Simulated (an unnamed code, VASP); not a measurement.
# BiTeBr in two plane-wave programs, part 2 of 2

Wanted: the spread between two codes on one cell, functional and k mesh.  The cell comes out of the VASP series on this material, whose earlier steps may have relaxed, scaled or displaced it; both programs get it as it stands.

VASP 6.6.1 and the unnamed code.

So far. Step 4 (Side by side): The walks stopped with 0.01 GPa left in the unnamed code and -0.01 GPa in VASP; each walk ends within a tolerance, so the volume difference is uncertain by about these residues over the bulk modulus, most in soft cells.

## Step 5: unnamed code: relaxation of cell and atoms, PBEsol with D3(BJ)

Level of this step: the unnamed code beside VASP: Kohn-Sham DFT, plane waves, PBEsol with D3(BJ) (unnamed code).

The relaxed volume is the usual yardstick between codes: its relative difference is about their pressure difference at one cell divided by the bulk modulus. The cell compared in this pair holds 95.50 Å³, against 102.82 Å³ for the pair before.

The cell comes out of the VASP series on this material, whose earlier steps may have relaxed, scaled or displaced it; both programs get it as it stands.

Contents of input.yaml:

```yaml
crystal:
  lattice:
    - [4.2012533237, 0.0, 0.0]
    - [-2.1006266619, 3.6383921061, 0.0]
    - [0.0, 0.0, 6.2476640987]
  atoms:
    - { symbol: Bi, position: [0.0, 0.0, 0.0068875923] }
    - { symbol: Te, position: [0.3333333333, 0.6666666667, 0.2870341723] }
    - { symbol: Br, position: [0.6666666667, 0.3333333333, 0.7060782353] }
hamiltonian:
  xc: pbesol
  pseudopotentials: { kind: paw }
  dispersion: d3bj
kpoints:
  mp_grid: { grid: [6, 6, 4] }
scf:
  occupations: { method: gaussian, width: 0.03 }
relax:
  f_tol: 0.01
  max_steps: 60
  cell: { stress_tol: 0.05 }
output:
  forces: true
  stress: true
```

On the command line:

```
$ dft run input.yaml --threads 4 --pin off --max-ram 9216MiB --backend cpu --events-out ev --progress --plain --runs-dir out
```

Numbers of over 12 decimals in the logs are rounded to 6 here.

The program printed:

```text
[...]
Crystal: 3 atoms, lattice volume = 95.501 Å³
Basis set: ecut = 420 eV, 1851 PW (Γ), exchange–correlation on 60×60×90 points (8 copies of the dense FFT grid, shifted against one another)
Bands: 23, of which v1, the nominal top of the filled ones, is band 19 counted from 1 (18 counted from 0)
Symmetry: 6 space group operations
[...]
k-points: 24 of 144 (time reversal used)
[...]
P = ⅓ Tr σ = 0.0003 GPa (0.003 kbar)
--- Relaxed structure (3 steps of the walk, 2 accepted, 1 SCFs on fresh bases) ---
[...]
cell:  # Å, volume = 95.4795 Å³
    - [4.201326, 2.8868072664070342e-11, 0]
    - [-2.100663, 3.638455, 0]
    - [-1.1173832782330673e-19, 0, 6.246064]
  atoms:
    - { symbol: Bi, position: [0, 0, 0.00710905] }
    - { symbol: Te, position: [0.333333, 0.666667, 0.286773] }
    - { symbol: Br, position: [0.666667, 0.333333, 0.706118] }
[key lines of the parts left out:]
SCF converged after 5 iterations
Free energy (F): -21882.456176 eV
Fermi energy:    8.110084 eV
```

Run time: 5 s. Hardware: 4 threads of Arm Neoverse V2, shared host; peak memory 0.4 GiB.

## Step 6: VASP: relaxation of cell and atoms, PBEsol with D3(BJ)

The same cell, functional, mesh and smearing now go to VASP, with its own data sets and cutoff.

Contents of INCAR:

```
SYSTEM = BiTeBr
PREC = Accurate
ENCUT = 450
EDIFF = 1E-06
NELM = 100
ISMEAR = 0
SIGMA = 0.03
LREAL = .FALSE.
ALGO = Normal
GGA = PS
IVDW = 12
NBANDS = 20
LORBIT = 11
LWAVE = .FALSE.
LCHARG = .FALSE.
KPAR = 2
IBRION = 2
NSW = 50
ISIF = 3
EDIFFG = -0.004
```

Contents of POSCAR:

```
BiTeBr
1.0
    4.2012533237      0.0000000000      0.0000000000
   -2.1006266619      3.6383921061      0.0000000000
    0.0000000000      0.0000000000      6.2476640987
Bi Te Br
1 1 1
Direct
    0.0000000000      0.0000000000      0.0068875923
    0.3333333333      0.6666666667      0.2870341723
    0.6666666667      0.3333333333      0.7060782353
```

Contents of KPOINTS:

```
Automatic mesh
0
Gamma
6 6 4
0 0 0
```

The projector-augmented-wave data sets are Bi_d, Te and Br (PBE family, release 64).

On the command line:

```
$ mpirun -np 2 vasp_std
```

The program printed:

```text
[banner, memory and clock lines left out]
running    2 mpi-ranks, on    1 nodes
[...]
[... a notice as in an earlier step ...]

 LDA part: xc-table for (Slater+PW92), standard interpolation
 POSCAR, INCAR and KPOINTS ok, starting setup
[...]
entering main loop
       N       E                     dE             d eps       ncg     rms          rms(c)
DAV:   1     0.219066320454E+03    0.21907E+03   -0.11949E+04   960   0.120E+03
DAV:   2     0.845947653001E+01   -0.21061E+03   -0.20349E+03  1096   0.312E+02
DAV:   3    -0.107435352487E+02   -0.19203E+02   -0.18980E+02  1220   0.104E+02
DAV:   4    -0.112578898246E+02   -0.51435E+00   -0.51385E+00  1112   0.197E+01
[...]
DAV:  10    -0.110461998223E+02    0.10176E-04   -0.18567E-04  1264   0.810E-02    0.431E-02
DAV:  11    -0.110462190488E+02   -0.19226E-04   -0.56994E-05  1092   0.384E-02    0.179E-02
DAV:  12    -0.110462185407E+02    0.50808E-06   -0.48310E-06  1096   0.140E-02
   1 F= -.12141245E+02 E0= -.12141245E+02  d E =-.121412E+02
[...]
reached required accuracy - stopping structural energy minimisation
```

OUTCAR, selected parts (step 6):

```text
 Edisp (eV)   -1.09503

  Total       0.00111     0.00111     0.00260    -0.00000     0.00000     0.00000
  in kB       0.01870     0.01870     0.04355    -0.00000     0.00000     0.00000
  external pressure =        0.03 kB  Pullay stress =        0.00 kB

 POSITION                                       TOTAL-FORCE (eV/Angst)
 -----------------------------------------------------------------------------------
      0.00000      0.00000      0.04303         0.000000     -0.000000      0.003234
     -0.00000      2.42559      1.79329        -0.000000      0.000000     -0.000030
      2.10063      1.21280      4.41134         0.000000     -0.000000     -0.003203
 -----------------------------------------------------------------------------------
    total drift:                                0.000000     -0.000000     -0.000285

  FREE ENERGIE OF THE ION-ELECTRON SYSTEM (eV)
  ---------------------------------------------------
  free  energy   TOTEN  =       -12.1412451176 eV

  energy  without entropy=      -12.1412451176  energy(sigma->0) =      -12.14124512

[... 2 parts as in an earlier step ...]

[... 2 further parts left out ...]
[key lines of the parts left out:]
E-fermi :   4.8510
```

## Step 7: Differences

The two programs side by side:

```tsv
quantity	unnamed code	VASP	difference
volume (Å³)	95.48	95.50	-0.02 %
edge a after relaxation, in the typed setting (Å)	4.201	4.201	+0.00 %
edge c after relaxation, in the typed setting (Å)	6.246	6.248	-0.03 %
```

The walks stopped with 0.00 GPa left in the unnamed code and 0.00 GPa in VASP; each walk ends within a tolerance, so the volume difference is uncertain by about these residues over the bulk modulus, most in soft cells.

## Step 8: Outcome

```
difference in volume (relaxation of cell and atoms, PBEsol)                                                    : -0.092 %
difference in edge c after relaxation, in the typed setting (relaxation of cell and atoms, PBEsol with D3(BJ)) : -0.026 %
```

The difference in volume is -0.092 % (relaxation of cell and atoms, PBEsol), within the 1.2 % picked in this series as the mark of a large difference, as far as the stopping tolerances let one tell. Differences of this kind measure data sets and numerical settings, not the functional's error against experiment.

[Lines on the potential files, build, host, timing and source positions are cut from VASP's logs without a mark.]

[Logs are printed without paths, hosts, clocks, repeated set-up lines and the standing remarks that a program may print on its own settings, such as how far it seeks lower states.]

[Hosts, paths, dates, database ids (printed as entryN), source tags and the programs' standing remarks are cut or masked in the printed files.]
